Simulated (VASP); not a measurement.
# BiTeBr: what moves the LDA gap besides the functional

Aim: test what besides the functional moves the gap of BiTeBr. The starting structure is a computed structure from the Materials Project. The atoms were first relaxed with LDA in that cell, in a run that isn't shown, and the relaxed structure is the one below.

Method: Kohn-Sham DFT with plane waves and PAW; LDA, in VASP 6.6.1.

## Step 1: The starting structure

It takes space group P3m1 (No. 156, trigonal). Conventional cell: a = 4.310 Å, b = 4.310 Å, c = 6.808 Å, α = 90.00°, β = 90.00°, γ = 120.00°. Nearest to Bi lie 3 Te at 3.02 Å and 3 Br at 3.07 Å. Nearest to Te lie 3 Bi at 3.02 Å. Br has 3 Bi at 3.07 Å nearest. Farther neighbours and most contacts between anions are not listed.

As a file:

```cif
data_structure
_symmetry_space_group_name_H-M 'P3m1'
_symmetry_Int_Tables_number 156
_cell_length_a 4.3096
_cell_length_b 4.3096
_cell_length_c 6.8078
_cell_angle_alpha 90.000
_cell_angle_beta 90.000
_cell_angle_gamma 120.000
_cell_volume 109.50
loop_
_atom_site_label
_atom_site_type_symbol
_atom_site_symmetry_multiplicity
_atom_site_Wyckoff_symbol
_atom_site_fract_x
_atom_site_fract_y
_atom_site_fract_z
_atom_site_occupancy
Bi1 Bi 1 a 0.00000 0.00000 0.00437 1
Te1 Te 1 b 0.33333 0.66667 0.25636 1
Br1 Br 1 c 0.66667 0.33333 0.73927 1
```

## Step 2: Reference bands

File INCAR:

```
SYSTEM = BiTeBr
PREC = Accurate
ENCUT = 350
EDIFF = 1E-06
NELM = 100
ISMEAR = 0
SIGMA = 0.03
LREAL = .FALSE.
ALGO = Normal
GGA = CA
NBANDS = 27
LORBIT = 11
LWAVE = .FALSE.
LCHARG = .FALSE.
KPAR = 4
LASPH = .TRUE.
```

File POSCAR:

```
BiTeBr
1.0
    4.3096251506      0.0000000000      0.0000000000
   -2.1548125753      3.7322448612      0.0000000000
    0.0000000000      0.0000000000      6.8077732200
Bi Te Br
1 1 1
Direct
    0.0000000000      0.0000000000      0.0043667971
    0.3333333333      0.6666666667      0.2563603886
    0.6666666667      0.3333333333      0.7392728142
```

File KPOINTS:

```
Automatic mesh
0
Gamma
6 6 4
0 0 0
```

File KPOINTS_OPT:

```
Line mode
10
Line-mode
Reciprocal
  0.00000000   0.00000000   0.00000000 GAMMA
  0.50000000   0.00000000   0.00000000 M

  0.50000000   0.00000000   0.00000000 M
  0.33333333   0.33333333   0.00000000 K

  0.33333333   0.33333333   0.00000000 K
  0.00000000   0.00000000   0.00000000 GAMMA

  0.00000000   0.00000000   0.00000000 GAMMA
  0.00000000   0.00000000   0.50000000 A

  0.00000000   0.00000000   0.50000000 A
  0.50000000   0.00000000   0.50000000 L

  0.50000000   0.00000000   0.50000000 L
  0.33333333   0.33333333   0.50000000 H

  0.33333333   0.33333333   0.50000000 H
  0.00000000   0.00000000   0.50000000 A

  0.50000000   0.00000000   0.50000000 L
  0.50000000   0.00000000   0.00000000 M

  0.33333333   0.33333333   0.00000000 K
  0.33333333   0.33333333   0.50000000 H
```

PAW data sets: Bi_d, Te and Br (LDA family, release 64).

Command:

```bash
mpirun -np 4 vasp_std
```

Log:

```text
[banner, memory and clock lines left out]
running    4 mpi-ranks, on    1 nodes
 distrk:  each k-point on    1 cores,    4 groups
 distr:  one band on    1 cores,    1 groups

 POSCAR found type information on POSCAR BiTeBr
 POSCAR found :  3 types and       3 ions
 LDA part: xc-table for (Slater(with rela. corr.)+CA(PZ))
 , standard interpolation
 POSCAR, INCAR and KPOINTS ok, starting setup
 FFT: planning ... GRIDC
 FFT: planning ... GRID_SOFT
 FFT: planning ... GRID
 WAVECAR not read
 entering main loop
       N       E                     dE             d eps       ncg     rms          rms(c)
DAV:   1     0.197337157376E+03    0.19734E+03   -0.97739E+03  1320   0.714E+02
DAV:   2     0.698126454062E+01   -0.19036E+03   -0.18071E+03  1471   0.223E+02
DAV:   3    -0.115656572005E+02   -0.18547E+02   -0.18394E+02  1610   0.801E+01
DAV:   4    -0.120788137375E+02   -0.51316E+00   -0.51281E+00  1522   0.156E+01
DAV:   5    -0.121001119155E+02   -0.21298E-01   -0.21297E-01  1926   0.287E+00    0.506E+00
DAV:   6    -0.118007862015E+02    0.29933E+00   -0.73231E-01  1639   0.399E+00    0.344E+00
DAV:   7    -0.117899298731E+02    0.10856E-01   -0.18871E-01  1592   0.152E+00    0.135E+00
DAV:   8    -0.117866288712E+02    0.33010E-02   -0.15850E-02  1612   0.657E-01    0.406E-01
DAV:   9    -0.117864628170E+02    0.16605E-03   -0.24112E-03  1491   0.235E-01    0.968E-02
DAV:  10    -0.117864460417E+02    0.16775E-04   -0.17029E-04  1897   0.581E-02    0.645E-02
DAV:  11    -0.117864532901E+02   -0.72484E-05   -0.43696E-05  1477   0.260E-02    0.187E-02
DAV:  12    -0.117864530407E+02    0.24950E-06   -0.25400E-06  1484   0.845E-03
   1 F= -.11786453E+02 E0= -.11786453E+02  d E =-.158971E-18
 Start KPOINTS_OPT (optional k-point list driver)
k-point batch [1-24\90]
       N       E                     dE             ncg
DAV:   1    -0.718762343051E+03   -0.13339E+05     1312
DAV:   2    -0.521761432758E+04   -0.44989E+04     1492
DAV:   3    -0.567052835572E+04   -0.45291E+03     1588
DAV:   4    -0.568350200690E+04   -0.12974E+02     1562
DAV:   5    -0.568403520441E+04   -0.53320E+00     1916
DAV:   6    -0.568404876986E+04   -0.13565E-01     1652
DAV:   7    -0.568404907838E+04   -0.30852E-03     1977
DAV:   8    -0.568404908110E+04   -0.27126E-05     1268
DAV:   9    -0.568404908130E+04   -0.20574E-06     1102
[...]
k-point batch [73-90\90]
       N       E                     dE             ncg
DAV:   1     0.166952980748E+04   -0.13290E+05      980
DAV:   2    -0.171235162424E+04   -0.33819E+04     1136
DAV:   3    -0.204085522177E+04   -0.32850E+03     1205
DAV:   4    -0.204977428314E+04   -0.89191E+01     1189
DAV:   5    -0.205014221286E+04   -0.36793E+00     1447
DAV:   6    -0.205015075836E+04   -0.85455E-02     1263
DAV:   7    -0.205015085139E+04   -0.93032E-04     1487
DAV:   8    -0.205015085255E+04   -0.11544E-05      956
DAV:   9    -0.205015085272E+04   -0.16730E-06      855
```

The job ended after 41 s (4 MPI ranks of Intel Xeon Platinum 8375C at 2.90GHz (Ice Lake), shared host; peak memory 0.78 GiB).

Lines that name or quote the potential files are left out of all logs, and their timing lines are given in words.

OUTCAR, selected parts (step 2):

```text
ion  position               nearest neighbor table
   1  0.000  0.000  0.004-   2 3.02   2 3.02   2 3.02   3 3.07   3 3.07   3 3.07
   2  0.333  0.667  0.256-   1 3.02   1 3.02   1 3.02
   3  0.667  0.333  0.739-   1 3.07   1 3.07   1 3.07

  LATTYP: Found a hexagonal cell.
 ALAT       =     4.3096251506
 C/A-ratio  =     1.5796671363

 Subroutine GETGRP returns: Found  6 space group operations
 (whereof  6 operations were pure point group operations)

The static configuration has the point symmetry C_3v.

 Found     24 irreducible k-points:

   k-points           NKPTS =     24   k-points in BZ     NKDIM =     24   number of bands    NBANDS=     27

   dimension x,y,z NGX =    28 NGY =   28 NGZ =   42
   dimension x,y,z NGXF=    56 NGYF=   56 NGZF=   84

   ENCUT  =  350.0 eV  25.72 Ry    5.07 a.u.   6.57  6.57 10.38*2*pi/ulx,y,z

   NELECT =      28.0000    total number of electrons

 k-points in reciprocal lattice and weights: Automatic mesh
   0.00000000  0.00000000  0.00000000       0.007
   0.16666667 -0.00000000  0.00000000       0.042
   0.33333333 -0.00000000  0.00000000       0.042
   0.50000000  0.00000000  0.00000000       0.021
   0.16666667  0.16666667  0.00000000       0.042
   0.33333333  0.16666667  0.00000000       0.083
   0.33333333  0.33333333  0.00000000       0.014
   0.00000000  0.00000000  0.25000000       0.014
   0.16666667 -0.00000000  0.25000000       0.042
[...]
0.33333333  0.16666667  0.50000000       0.083
   0.33333333  0.33333333  0.50000000       0.014

 average (electrostatic) potential at core
       1-107.7448       2 -91.3846       3 -67.9824

 E-fermi :   3.0032

 k-point     1 :       0.0000    0.0000    0.0000
  band No.  band energies     occupation
    ...
     10       1.0514      2.00000
     11       1.0514      2.00000
     12       2.2029      2.00000
     13       2.3440      2.00000
     14       2.3440      2.00000
     15       4.3596      0.00000
     16       5.3053      0.00000
     17       5.3053      0.00000
     18       9.0161      0.00000
     19      10.1585      0.00000
    ...

 k-point     2 :       0.1667   -0.0000    0.0000
  band No.  band energies     occupation
    ...
     10       0.7112      2.00000
     11       0.7639      2.00000
     12       2.0404      2.00000
     13       2.2457      2.00000
     14       2.6434      2.00000
     15       4.6866      0.00000
     16       5.5280      0.00000
     17       5.6117      0.00000
     18       8.9501      0.00000
     19       9.9436      0.00000
    ...

 k-point     3 :       0.3333   -0.0000    0.0000
  band No.  band energies     occupation
    ...
     10      -0.0016      2.00000
     11       0.2988      2.00000
     12       1.5399      2.00000
     13       2.0663      2.00000
     14       2.4100      2.00000
     15       4.8195      0.00000
     16       5.9545      0.00000
     17       6.5305      0.00000
     18       8.0725      0.00000
     19      10.2866      0.00000
    ...

  Total       -1.2184784     -1.2184784     -1.0371023     -0.0000000     -0.0000000      0.0000000
  in kB      -17.8284555    -17.8284555    -15.1746073     -0.0000000     -0.0000000      0.0000000
  external PRESSURE =     -16.9438394 kB  Pullay stress =       0.0000000 kB

  energy-cutoff  :      350.00
  volume of cell :      109.50
      direct lattice vectors                 reciprocal lattice vectors
     4.309625151  0.000000000  0.000000000     0.232038742  0.133967630  0.000000000
    -2.154812575  3.732244861  0.000000000     0.000000000  0.267935261  0.000000000
     0.000000000  0.000000000  6.807773220     0.000000000  0.000000000  0.146890910

 POSITION                                       TOTAL-FORCE (eV/Angst)
 -----------------------------------------------------------------------------------
      0.00000      0.00000      0.02973        -0.000000      0.000000      0.003535
     -0.00000      2.48816      1.74524        -0.000000      0.000000     -0.000230
      2.15481      1.24408      5.03280         0.000000      0.000000     -0.003305
 -----------------------------------------------------------------------------------
    total drift:                                0.000000      0.000000     -0.001283

  FREE ENERGIE OF THE ION-ELECTRON SYSTEM (eV)
  ---------------------------------------------------
  free  energy   TOTEN  =       -11.7864530407 eV

  energy  without entropy=      -11.7864530407  energy(sigma->0) =      -11.78645304

 total charge
# of ion       s       p       d       tot
------------------------------------------
    1        1.622   1.085   9.949  12.656
    2        1.404   1.936   0.022   3.362
    3        1.622   3.186   0.012   4.820
--------------------------------------------------
tot          4.647   6.207   9.983  20.838

[... 3 further parts left out ...]
```

Spin-orbit coupling is off here; with elements this heavy it can split and shift levels by tenths of an eV, and by up to about 1 eV where a band edge is a 6p state.

The reference gap is 1.095 eV.

## Step 3: Bands with cell and atoms relaxed by LDA

Against step 2 the input has another starting structure. The cell comes from a relaxation at this level, not shown (97.91 Å³).

INCAR is that of step 2.

File POSCAR:

```
BiTeBr
1.0
    4.2329508620      0.0000000000      0.0000000000
   -2.1164754309      3.6658429794      0.0000000000
    0.0000000000      0.0000000000      6.3095741215
Bi Te Br
1 1 1
Direct
    0.0000000000      0.0000000000      0.0064972569
    0.3333333333      0.6666666667      0.2812991633
    0.6666666667      0.3333333333      0.7122035797
```

KPOINTS is that of step 2.

KPOINTS_OPT is that of step 2.

Command:

```bash
mpirun -np 4 vasp_std
```

Log:

```text
[... set-up lines as in an earlier step ...]
 entering main loop
       N       E                     dE             d eps       ncg     rms          rms(c)
DAV:   1     0.202064199933E+03    0.20206E+03   -0.10019E+04  1304   0.737E+02
DAV:   2     0.698197157420E+01   -0.19508E+03   -0.18470E+03  1483   0.227E+02
DAV:   3    -0.116011895552E+02   -0.18583E+02   -0.18381E+02  1610   0.805E+01
DAV:   4    -0.121053788695E+02   -0.50419E+00   -0.50371E+00  1573   0.152E+01
[...]
DAV:  10    -0.118543582926E+02    0.12986E-04   -0.12102E-04  1860   0.499E-02    0.561E-02
DAV:  11    -0.118543641495E+02   -0.58570E-05   -0.36858E-05  1503   0.234E-02    0.202E-02
DAV:  12    -0.118543634587E+02    0.69084E-06   -0.28725E-06  1327   0.846E-03
   1 F= -.11854363E+02 E0= -.11854363E+02  d E =-.157788E-21
 Start KPOINTS_OPT (optional k-point list driver)
k-point batch [1-24\90]
       N       E                     dE             ncg
DAV:   1     0.450588367314E+02   -0.12914E+05     1320
DAV:   2    -0.450923570593E+04   -0.45543E+04     1439
DAV:   3    -0.496804205831E+04   -0.45881E+03     1637
DAV:   4    -0.498143432375E+04   -0.13392E+02     1543
DAV:   5    -0.498196095047E+04   -0.52663E+00     1963
DAV:   6    -0.498196980724E+04   -0.88568E-02     1646
DAV:   7    -0.498196995491E+04   -0.14768E-03     1950
DAV:   8    -0.498196995630E+04   -0.13818E-05     1260
DAV:   9    -0.498196995647E+04   -0.16926E-06     1142
[...]
k-point batch [73-90\90]
       N       E                     dE             ncg
DAV:   1     0.226798033461E+04   -0.12991E+05      988
DAV:   2    -0.113181748779E+04   -0.33998E+04     1104
DAV:   3    -0.146017928251E+04   -0.32836E+03     1191
DAV:   4    -0.146909563516E+04   -0.89164E+01     1183
DAV:   5    -0.146945588076E+04   -0.36025E+00     1399
DAV:   6    -0.146946730084E+04   -0.11420E-01     1295
DAV:   7    -0.146946746811E+04   -0.16726E-03     1431
DAV:   8    -0.146946747000E+04   -0.18866E-05     1042
DAV:   9    -0.146946747017E+04   -0.17460E-06      855
```

The job ended after 26 s (4 MPI ranks; peak memory 0.76 GiB).

From OUTCAR (step 3):

```text
  Total       -0.1261934     -0.1261934     -0.1339460     -0.0000000      0.0000000      0.0000000
  in kB       -2.0650478     -2.0650478     -2.1919117     -0.0000000      0.0000000      0.0000000
  external PRESSURE =      -2.1073358 kB  Pullay stress =       0.0000000 kB

 POSITION                                       TOTAL-FORCE (eV/Angst)
 -----------------------------------------------------------------------------------
      0.00000      0.00000      0.04099         0.000000     -0.000000      0.003322
     -0.00000      2.44390      1.77488        -0.000000      0.000000     -0.001975
      2.11648      1.22195      4.49370         0.000000     -0.000000     -0.001346
 -----------------------------------------------------------------------------------
    total drift:                                0.000000     -0.000000      0.000016

  FREE ENERGIE OF THE ION-ELECTRON SYSTEM (eV)
  ---------------------------------------------------
  free  energy   TOTEN  =       -11.8543634587 eV

  energy  without entropy=      -11.8543634587  energy(sigma->0) =      -11.85436346

[... 1 part as in an earlier step ...]

[... 2 further parts left out ...]
[key lines of the parts left out:]
E-fermi :   4.5313
```

With cell and atoms relaxed by LDA the gap is 0.898 eV, -0.197 eV from the reference.

## Step 4: Bands with no band path

Against step 2 the input has no band path (also changed: NBANDS).

Edit INCAR of step 3 so:

```diff
@@ -10,3 +10,3 @@
 GGA = CA
-NBANDS = 27
+NBANDS = 20
 LORBIT = 11
```

File POSCAR:

```
BiTeBr
1.0
    4.3096251506      0.0000000000      0.0000000000
   -2.1548125753      3.7322448612      0.0000000000
    0.0000000000      0.0000000000      6.8077732200
Bi Te Br
1 1 1
Direct
    0.0000000000      0.0000000000      0.0043667971
    0.3333333333      0.6666666667      0.2563603886
    0.6666666667      0.3333333333      0.7392728142
```

KPOINTS is that of step 3.

Command:

```bash
mpirun -np 4 vasp_std
```

Log:

```text
[... set-up lines as in an earlier step ...]
 entering main loop
       N       E                     dE             d eps       ncg     rms          rms(c)
DAV:   1     0.197575096260E+03    0.19758E+03   -0.10492E+04   968   0.957E+02
DAV:   2     0.468969764281E+01   -0.19289E+03   -0.18731E+03  1180   0.277E+02
DAV:   3    -0.116792976013E+02   -0.16369E+02   -0.16271E+02  1180   0.940E+01
DAV:   4    -0.120834087659E+02   -0.40411E+00   -0.40386E+00  1124   0.183E+01
[...]
DAV:  10    -0.117864436124E+02    0.30986E-04   -0.23030E-04  1424   0.896E-02    0.705E-02
DAV:  11    -0.117864532188E+02   -0.96064E-05   -0.57723E-05  1108   0.375E-02    0.209E-02
DAV:  12    -0.117864531300E+02    0.88811E-07   -0.27475E-06  1052   0.123E-02
   1 F= -.11786453E+02 E0= -.11786453E+02  d E =-.420391E-22
```

Wall time 7.6 s (4 MPI ranks); peak memory 0.65 GiB; 27 s of CPU time.

From OUTCAR (step 4):

```text
  Total       -1.2172345     -1.2172345     -1.0356301      0.0000000      0.0000000      0.0000000
  in kB      -17.8102551    -17.8102551    -15.1530662      0.0000000      0.0000000      0.0000000
  external PRESSURE =     -16.9245255 kB  Pullay stress =       0.0000000 kB

 POSITION                                       TOTAL-FORCE (eV/Angst)
 -----------------------------------------------------------------------------------
      0.00000      0.00000      0.02973        -0.000000     -0.000000      0.003594
     -0.00000      2.48816      1.74524         0.000000      0.000000     -0.000261
      2.15481      1.24408      5.03280         0.000000      0.000000     -0.003333
 -----------------------------------------------------------------------------------
    total drift:                                0.000000      0.000000     -0.001150

  FREE ENERGIE OF THE ION-ELECTRON SYSTEM (eV)
  ---------------------------------------------------
  free  energy   TOTEN  =       -11.7864531300 eV

  energy  without entropy=      -11.7864531300  energy(sigma->0) =      -11.78645313

[... 1 part as in an earlier step ...]

[... 2 further parts left out ...]
[key lines of the parts left out:]
E-fermi :   3.0232
```

With no band path the gap is 1.164 eV, +0.068 eV from the reference, read on the mesh alone.

## Step 5: Bands with a cutoff of 500 eV

Against step 2 the input has ENCUT = 500.

Edit INCAR of step 4 so:

```diff
@@ -2,3 +2,3 @@
 PREC = Accurate
-ENCUT = 350
+ENCUT = 500
 EDIFF = 1E-06
@@ -10,3 +10,3 @@
 GGA = CA
-NBANDS = 20
+NBANDS = 27
 LORBIT = 11
```

POSCAR is that of step 4.

KPOINTS is that of step 4.

KPOINTS_OPT is that of step 3.

Command:

```bash
mpirun -np 4 vasp_std
```

Log:

```text
[... set-up lines as in an earlier step ...]
 entering main loop
       N       E                     dE             d eps       ncg     rms          rms(c)
DAV:   1     0.226140773755E+03    0.22614E+03   -0.12032E+04  1296   0.934E+02
DAV:   2     0.119317528583E+02   -0.21421E+03   -0.20134E+03  1377   0.258E+02
DAV:   3    -0.112980730154E+02   -0.23230E+02   -0.22914E+02  1633   0.926E+01
DAV:   4    -0.120730598550E+02   -0.77499E+00   -0.77359E+00  1506   0.186E+01
[...]
DAV:  10    -0.117892005642E+02    0.16492E-04   -0.17216E-04  1944   0.581E-02    0.655E-02
DAV:  11    -0.117892084128E+02   -0.78486E-05   -0.43895E-05  1467   0.265E-02    0.188E-02
DAV:  12    -0.117892081609E+02    0.25190E-06   -0.25694E-06  1493   0.848E-03
   1 F= -.11789208E+02 E0= -.11789208E+02  d E =-.350634E-25
 Start KPOINTS_OPT (optional k-point list driver)
k-point batch [1-24\90]
       N       E                     dE             ncg
DAV:   1     0.550722602267E+01   -0.14855E+05     1296
DAV:   2    -0.510528726910E+04   -0.51108E+04     1414
DAV:   3    -0.566673083243E+04   -0.56144E+03     1601
DAV:   4    -0.568524732000E+04   -0.18516E+02     1559
DAV:   5    -0.568597772732E+04   -0.73041E+00     1972
DAV:   6    -0.568598871842E+04   -0.10991E-01     1636
DAV:   7    -0.568598912990E+04   -0.41148E-03     2009
DAV:   8    -0.568598913290E+04   -0.30024E-05     1302
DAV:   9    -0.568598913307E+04   -0.16852E-06     1151
[...]
k-point batch [73-90\90]
       N       E                     dE             ncg
DAV:   1     0.291524120842E+04   -0.14999E+05      972
DAV:   2    -0.902068392157E+03   -0.38173E+04     1066
DAV:   3    -0.132212081586E+04   -0.42005E+03     1196
DAV:   4    -0.133578861836E+04   -0.13668E+02     1162
DAV:   5    -0.133633011713E+04   -0.54150E+00     1458
DAV:   6    -0.133633972360E+04   -0.96065E-02     1258
DAV:   7    -0.133634000603E+04   -0.28242E-03     1487
DAV:   8    -0.133634001102E+04   -0.49952E-05     1023
DAV:   9    -0.133634001147E+04   -0.44955E-06      938
```

It took 40 s on 4 MPI ranks; peak memory 1 GiB.

[end of part 1 of 2]

[Lines on the potential files, build, host, timing and source positions are cut from VASP's logs without a mark.]

[Logs are printed without paths, hosts, clocks, repeated set-up lines and the standing remarks that a program may print on its own settings, such as how far it seeks lower states.]

[Hosts, paths, dates, database ids (printed as entryN), source tags and the programs' standing remarks are cut or masked in the printed files.]
